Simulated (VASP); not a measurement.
# Li2Se: Li into a neighbouring Li vacancy, part 5 of 5

Aim: the barrier for one hop in Li2Se: Li into a neighbouring Li vacancy. The start is a cell from a database of measured crystal structures.

VASP 6.6.1; PBEsol; plane waves and PAW (Se, Li).

So far. Step 3 (Relax the start): The run ended after 9 ionic steps, 0.312 eV below its first step, once the forces on the free atoms met EDIFFG = -0.05. Step 4 (Relax the end): The run ended after 10 ionic steps, 0.333 eV below its first step, once the forces on the free atoms met EDIFFG = -0.05.

### Step 5. Nudged elastic band (continued)

OUTCAR, selected parts (step 5):

```text
NELECT = 96

 ion  position               nearest neighbor table
   1  1.000  1.000  0.001-  23 2.57  24 2.58  26 2.59  17 2.59  20 2.60  21 2.61  30 2.65  27 2.65

  tangential force (eV/A)        -0.367573
  left and right image   0.706593  0.703925 A

  tangential force (eV/A)        -0.366125
  left and right image   0.710299  0.707933 A

 E-fermi :   1.0988

 k-point     1 :       0.0000    0.0000    0.0000
  band No.  band energies     occupation
    ...
     44       0.4092      2.00000
     45       0.4636      2.00000
     46       0.7503      2.00000
     47       0.7935      2.00000
     48       0.8346      2.00000
     49       3.6228      0.00000
     50       4.0392      0.00000
     51       4.2846      0.00000
     52       4.2960      0.00000
     53       4.3825      0.00000
    ...

 POSITION                                       TOTAL-FORCE (eV/Angst)
 -----------------------------------------------------------------------------------
      5.96180      5.95996     11.95909         0.008226      0.008332      0.008289
      8.96019      8.96016     12.00923         0.005119      0.004359      0.021695
     11.95039     11.94712     11.95532        -0.004102     -0.002130      0.011305
      2.99961      5.97509      8.93574         0.007938     -0.010750      0.013431
      6.09329      8.84326      8.96445        -0.018905      0.030893      0.011325
      8.93887      5.95036      3.01014         0.004201     -0.007807      0.011691
      5.97754      2.99746      8.93703        -0.011471      0.007655      0.010102
      8.84371      6.09298      8.96554         0.031259     -0.020068      0.010669
      5.95337      8.93563      3.01024        -0.009227      0.004742      0.013712
     11.88056     11.87773      6.02142        -0.010823     -0.009663      0.010808
      6.00507      6.00434      5.97637         0.007323      0.005781      0.009618
      8.96412      8.96069      5.93623        -0.002598     -0.002034      0.002845
      7.45210      7.44864      4.49173        -0.003390     -0.002120     -0.003145
     10.45198     10.44857      4.48058         0.005329      0.006799     -0.002071
      7.48977      4.54135      7.44559        -0.027522      0.027562      0.042453
     10.41402      7.42759      7.45388        -0.010350      0.017458      0.026886
     13.40395     10.44187      7.47107        -0.009722      0.002645      0.014019
      4.54160      7.48990      7.44500         0.028647     -0.029777      0.042498
      7.43177     10.41109      7.45387         0.015295     -0.008999      0.026305
     10.44463     13.40182      7.47010         0.001459     -0.010816      0.014936
      7.47109      7.47162     10.52796         0.010412      0.007456     -0.042628
     10.42611     10.42388     10.57193         0.001718      0.001192     -0.005419
     13.45052     13.44840     10.42229        -0.002005     -0.002679      0.009681
      1.49937      1.49811      1.48888         0.003784      0.002898      0.044141
[...]
-----------------------------------------------------------------------------------
    total drift:                               -0.006618     -0.001223     -0.019408

  FREE ENERGIE OF THE ION-ELECTRON SYSTEM (eV)
  ---------------------------------------------------
  free  energy   TOTEN  =      -132.2195323908 eV

  energy  without entropy=     -132.2195323908  energy(sigma->0) =     -132.21953239

  tangential force (eV/A)        -0.365527
  left and right image   0.714663  0.712559 A

[... 6 parts as in an earlier step ...]

[... 5 further parts left out ...]
```

The path, image by image:

| image | path (A) | energy (eV) | Li25: x, y, z (Å) |
| --- | --- | --- | --- |
| 0 | 0.000 | 0.0000 | 4.465, 4.464, 1.648 |
| 1 | 0.715 | 0.1698 | 4.461, 4.461, 2.292 |
| 2 | 1.427 | 0.3423 | 4.476, 4.476, 2.979 |
| 3 | 2.140 | 0.1705 | 4.492, 4.492, 3.666 |
| 4 | 2.855 | 0.0005 | 4.489, 4.488, 4.308 |

Numbers from this step:

* electronic cycles: 68
* path length: 2.855 Å
* barrier: 0.3423 eV
* barrier in the reverse direction: 0.3418 eV
* barrier from a spline through the images: 0.3423 eV
* reaction energy: 4.69e-4 eV

What the program prints for this run, and its count of cycles, belong to image 1; the force that counts for the threshold is the band's, across the path.

### Step 6. Outcome

| Item | Value |
| --- | --- |
| hop | Li into a neighbouring Li vacancy |
| barrier | 0.342 eV |
| barrier in the reverse direction | 0.342 eV |
| barrier from a spline through the images | 0.342 eV |
| reaction energy | 4.7e-4 eV |
| path length | 2.86 Å |

The barrier is 0.34 eV forwards and 0.34 eV backwards. With an attempt frequency of 10¹³ per second, taken as a typical value, this barrier gives about 10^7 hops a second at 300 K. Both ends are alike and an image sits at the midpoint, which is the saddle if the path is symmetric. The band met its force threshold after 11 steps. Cell and mesh are small and were not tested. The band started on a straight line, so other routes may lie lower.

Wall times in the study that this comes from, which may hold more runs than are used here (VASP, PBEsol), all on 6 MPI ranks of AMD EPYC 7R43 (Zen 3), shared host:

| run | formula | atoms | charge | k-mesh | cutoff | runs | wall time |
| --- | --- | --- | --- | --- | --- | --- | --- |
| cell relaxation | Li2Se | 3 | 0 | 6×6×6 | 350 eV | 1 | 5 s |
| relaxation of atoms | Li23Se12 | 35 | -1 | 2×2×1 | 280 eV | 2 | 59 to 65 s each |
| nudged elastic band | Li23Se12 | 35 | -1 | 2×2×1 | 280 eV | 1 | 2.2 min |

[Lines on the potential files, build, host, timing and source positions are cut from VASP's logs without a mark.]

[Logs are printed without paths, hosts, clocks, repeated set-up lines and the standing remarks that a program may print on its own settings, such as how far it seeks lower states.]

[Hosts, paths, dates, database ids (printed as entryN), source tags and the programs' standing remarks are cut or masked in the printed files.]

[Runs that stopped without an error message from VASP are left out.]
